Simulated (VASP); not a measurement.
# SrNbO3 (Pm-3m) in VASP: a series of runs, part 2 of 2

VASP 6.6.1. The steps go on from the part before.

**3. Single point, PBEsol**

This run uses another cell than the first one, of 12.94 Å³/atom, 1.021 times its volume.

Contents of INCAR:

```
SYSTEM = SrNbO3
PREC = Accurate
ENCUT = 520
EDIFF = 1E-6
ISMEAR = -1
SIGMA = 0.1
LREAL = .False.
LASPH = .True.
NELM = 80
ALGO = Normal
ISIF = 2
LWAVE = .False.
LCHARG = .False.
GGA = PS
NBANDS = 28
```

Contents of KPOINTS:

```
regular mesh
0
Gamma
  7 7 7
  0 0 0
```

Contents of POSCAR:

```
SrNbO3
1.0
    4.0146874467      0.0000000000      0.0000000000
    0.0000000000      4.0146874467      0.0000000000
    0.0000000000      0.0000000000      4.0146874467
Sr Nb O
1 1 3
Direct
    0.5000000000      0.5000000000      0.5000000000
    0.0000000000      0.0000000000      0.0000000000
    0.0000000000      0.5000000000      0.0000000000
    0.0000000000      0.0000000000      0.5000000000
    0.5000000000      0.0000000000      0.0000000000
```

Potentials or basis: VASP PAW PBE potentials, release 64 (Sr_sv, Nb_sv, O).

The run is started by

```console
> cat potpaw_PBE.64/Sr_sv/POTCAR potpaw_PBE.64/Nb_sv/POTCAR potpaw_PBE.64/O/POTCAR > POTCAR
> mpirun -np 1 vasp_std > vasp.out
```

It took 54 s on 1 thread of Intel Xeon 8259CL, shared host; peak memory 0.19 GiB.

It converged, with:

```yaml
Free_energy: -43.1216 eV
Pressure: 0.4 GPa
```

Levels at points of the mesh, in eV from the Fermi level:
```tsv
k point	band 17	band 18	band 19	band 20	band 21	band 22	band 23	band 24
(0.00, 0.00, 0.00)	-4.73	-4.01	-4.01	-4.01	-1.21	-1.21	-1.21	1.67
```

Caveat: the PAW data sets were made with another functional, which shifts forces and pressure a little; an odd number of electrons without spin polarisation forces a metal; a magnetic or distorted state may lie lower.

**4. Single point, PBEsol**

This run uses another cell than the first one, of 13.21 Å³/atom, 1.043 times its volume.

Contents of INCAR:

```
SYSTEM = SrNbO3
  PREC = Accurate
  ENCUT = 520
  EDIFF = 1E-7
  ISMEAR = -1
  SIGMA = 0.1
  LREAL = .FALSE.
  LASPH = .TRUE.
  NELM = 80
  ALGO = Normal
  ISIF = 2
  LWAVE = .FALSE.
  LCHARG = .FALSE.
  GGA = PS
  NBANDS = 28
```

Contents of KPOINTS:

```
Automatic mesh
0
G
  7 7 7
  0 0 0
```

Changes to POSCAR since step 3:

```diff
@@ -2,5 +2,5 @@
 1.0
-    4.0146874467      0.0000000000      0.0000000000
-    0.0000000000      4.0146874467      0.0000000000
-    0.0000000000      0.0000000000      4.0146874467
+    4.0423758213      0.0000000000      0.0000000000
+    0.0000000000      4.0423758213      0.0000000000
+    0.0000000000      0.0000000000      4.0423758213
 Sr Nb O
```

The run is started by

```console
> cat potpaw_PBE.64/Sr_sv/POTCAR potpaw_PBE.64/Nb_sv/POTCAR potpaw_PBE.64/O/POTCAR > POTCAR
> mpirun -np 1 vasp_std > vasp.out
```

Run time: 82 s. Hardware: 1 thread of Intel Xeon 8259CL, shared host; peak memory 0.19 GiB.

The run converged. Its results:

```
Free energy : -43.1104 eV
Pressure    : -3.4 GPa
```

Levels at points of the mesh, in eV from the Fermi level:
```csv
k point,band 16,band 17,band 18,band 19,band 20,band 21,band 22,band 23,band 24,band 25
"(0.00, 0.00, 0.00)",-4.63,-4.63,-3.96,-3.96,-3.96,-1.17,-1.17,-1.17,1.62,1.71
```

Caveat: the PAW data sets were made with another functional, which shifts forces and pressure a little; an odd number of electrons without spin polarisation forces a metal; a magnetic or distorted state may lie lower.

**5. Single point, PBEsol**

This run uses another cell than the first one, of 13.48 Å³/atom, 1.064 times its volume.

Contents of INCAR:

```
SYSTEM = SrNbO3
  ALGO = Normal
  EDIFF = 1E-6
  ENCUT = 520
  GGA = PS
  ISIF = 2
  ISMEAR = -1
  LASPH = .TRUE.
  LCHARG = .FALSE.
  LREAL = .FALSE.
  LWAVE = .FALSE.
  NBANDS = 28
  NELM = 100
  PREC = Accurate
  SIGMA = 0.1
```

Contents of KPOINTS:

```
k-points
0
G
  7 7 7
  0 0 0
```

Changes to POSCAR since step 4:

```diff
@@ -2,5 +2,5 @@
 1.0
-    4.0423758213      0.0000000000      0.0000000000
-    0.0000000000      4.0423758213      0.0000000000
-    0.0000000000      0.0000000000      4.0423758213
+    4.0696900000      0.0000000000      0.0000000000
+    0.0000000000      4.0696900000      0.0000000000
+    0.0000000000      0.0000000000      4.0696900000
 Sr Nb O
```

Potentials or basis: VASP PAW PBE potentials, release 64 (Sr_sv, Nb_sv, O).

The run is started by

```console
> cat potpaw_PBE.64/Sr_sv/POTCAR potpaw_PBE.64/Nb_sv/POTCAR potpaw_PBE.64/O/POTCAR > POTCAR
> mpirun -np 1 vasp_std > vasp.out
```

OUTCAR:

```text
SYSTEM = SrNbO3
   EDIFF = 1E-6
   ENCUT = 520
   GGA = PS
   ISIF = 2
   ISMEAR = -1
   LASPH = .TRUE.
   LREAL = .FALSE.
   NELM = 100
   PREC = Accurate

 ion  position               nearest neighbor table
   1  0.500  0.500  0.500-   3 2.88   4 2.88   5 2.88   3 2.88   5 2.88   4 2.88   5 2.88   5 2.88
                             3 2.88   4 2.88   3 2.88   4 2.88   2 3.52   2 3.52   2 3.52   2 3.52
   2  0.000  0.000  0.000-   3 2.03   4 2.03   5 2.03   4 2.03   3 2.03   5 2.03   1 3.52   1 3.52
                             1 3.52   1 3.52   1 3.52   1 3.52   1 3.52   1 3.52
[... 820 lines left out ...]
  -------------------------------------------------------------------------------------
  Total       -2.8227261     -2.8227261     -2.8227261      0.0000000      0.0000000      0.0000000
  in kB      -67.0957992    -67.0957992    -67.0957992      0.0000000      0.0000000      0.0000000
  external PRESSURE =     -67.0957992 kB  Pullay stress =       0.0000000 kB

 VOLUME and BASIS-vectors are now :
 -----------------------------------------------------------------------------
  energy-cutoff  :      520.00
  volume of cell :       67.40
      direct lattice vectors                 reciprocal lattice vectors
     4.069690000  0.000000000  0.000000000     0.245718961  0.000000000  0.000000000
     0.000000000  4.069690000  0.000000000     0.000000000  0.245718961  0.000000000
     0.000000000  0.000000000  4.069690000     0.000000000  0.000000000  0.245718961

 POSITION                                       TOTAL-FORCE (eV/Angst)
 -----------------------------------------------------------------------------------
      2.03484      2.03484      2.03484         0.000000      0.000000      0.000000
      0.00000      0.00000      0.00000         0.000000      0.000000      0.000000
      0.00000      2.03484      0.00000         0.000000      0.000000      0.000000
      0.00000      0.00000      2.03484         0.000000      0.000000      0.000000
      2.03484      0.00000      0.00000         0.000000      0.000000      0.000000
 -----------------------------------------------------------------------------------
    total drift:                                0.000000     -0.000000      0.000000

  FREE ENERGIE OF THE ION-ELECTRON SYSTEM (eV)
  ---------------------------------------------------
  free  energy   TOTEN  =       -43.0693500068 eV

  energy  without entropy=      -43.0414777864  energy(sigma->0) =      -43.05541390
```

stdout:

```text
POSCAR found type information on POSCAR SrNbO
 POSCAR found :  3 types and       5 ions
 scaLAPACK will be used
 -----------------------------------------------------------------------------
|                                                                             |
|                                                                             |
|     You enforced a specific xc type in the INCAR file but a different       |
|     I HOPE YOU KNOW WHAT YOU ARE DOING!                                     |
|                                                                             |
 -----------------------------------------------------------------------------

 LDA part: xc-table for (Slater+PW92), standard interpolation
 POSCAR, INCAR and KPOINTS ok, starting setup
 FFT: planning ... GRIDC
 FFT: planning ... GRID_SOFT
 FFT: planning ... GRID
 WAVECAR not read
 entering main loop
```

Wall time 66 s (1 thread of Intel Xeon 8259CL, shared host); peak memory 0.19 GiB.

What came out:

- Free energy: -43.0694 eV
- Pressure: -6.7 GPa

Caveat: the PAW data sets were made with another functional, which shifts forces and pressure a little; an odd number of electrons without spin polarisation forces a metal; a magnetic or distorted state may lie lower.

**6. Single point, PBEsol**

This run uses another cell than the first one, of 13.75 Å³/atom, 1.085 times its volume.

Contents of INCAR:

```
SYSTEM = SrNbO3
PREC = Accurate
ENCUT = 520
EDIFF = 1E-6
ISMEAR = -1
SIGMA = 0.1
LREAL = .False.
LASPH = .True.
NELM = 100
ALGO = Normal
ISIF = 2
LWAVE = .False.
LCHARG = .False.
GGA = PS
NBANDS = 28
```

Contents of KPOINTS:

```
regular mesh
0
Gamma
  7 7 7
  0 0 0
```

Changes to POSCAR since step 5:

```diff
@@ -2,5 +2,5 @@
 1.0
-    4.0696900000      0.0000000000      0.0000000000
-    0.0000000000      4.0696900000      0.0000000000
-    0.0000000000      0.0000000000      4.0696900000
+    4.0966423749      0.0000000000      0.0000000000
+    0.0000000000      4.0966423749      0.0000000000
+    0.0000000000      0.0000000000      4.0966423749
 Sr Nb O
```

Potentials or basis: VASP PAW PBE potentials, release 64 (Sr_sv, Nb_sv, O).

The run is started by

```console
> cat potpaw_PBE.64/Sr_sv/POTCAR potpaw_PBE.64/Nb_sv/POTCAR potpaw_PBE.64/O/POTCAR > POTCAR
> mpirun -np 1 vasp_std > vasp.out
```

Run time: 67 s. Hardware: 1 thread of Intel Xeon 8259CL, shared host; peak memory 0.19 GiB.

Results (log left out):

```
Free energy : -43.0016 eV
Pressure    : -9.7 GPa
```

Levels at points of the mesh, in eV from the Fermi level:
```
           k point  band 16  band 17  band 18  band 19  band 20  band 21  band 22  band 23  band 24  band 25
(0.00, 0.00, 0.00)    -4.43    -4.43    -3.85    -3.85    -3.85    -1.11    -1.11    -1.11     1.46     1.80
```

Caveat: the PAW data sets were made with another functional, which shifts forces and pressure a little; an odd number of electrons without spin polarisation forces a metal; a magnetic or distorted state may lie lower.

**7. Overview**

```tsv
cell	gap on the mesh (eV)	pressure (GPa)
a = 3.987 Å, 5 atoms	none	4.6
a = 4.015 Å, 5 atoms	none	0.4
a = 4.042 Å, 5 atoms	none	-3.4
a = 4.070 Å, 5 atoms	none	-6.7
a = 4.097 Å, 5 atoms	none	-9.7
```

Alike in all rows: task single point; level PBEsol; potentials or basis VASP PAW PBE potentials, release 64 (Sr_sv, Nb_sv, O); no spin polarisation; k mesh 7 × 7 × 7; cutoff (eV) 520; smearing fermi-dirac 0.1 eV.

Caveats: the PAW data sets were made with another functional, which shifts forces and pressure a little; an odd number of electrons without spin polarisation forces a metal; a magnetic or distorted state may lie lower.

Total energies depend on the potentials used, so only differences within one code and one set of settings carry meaning.
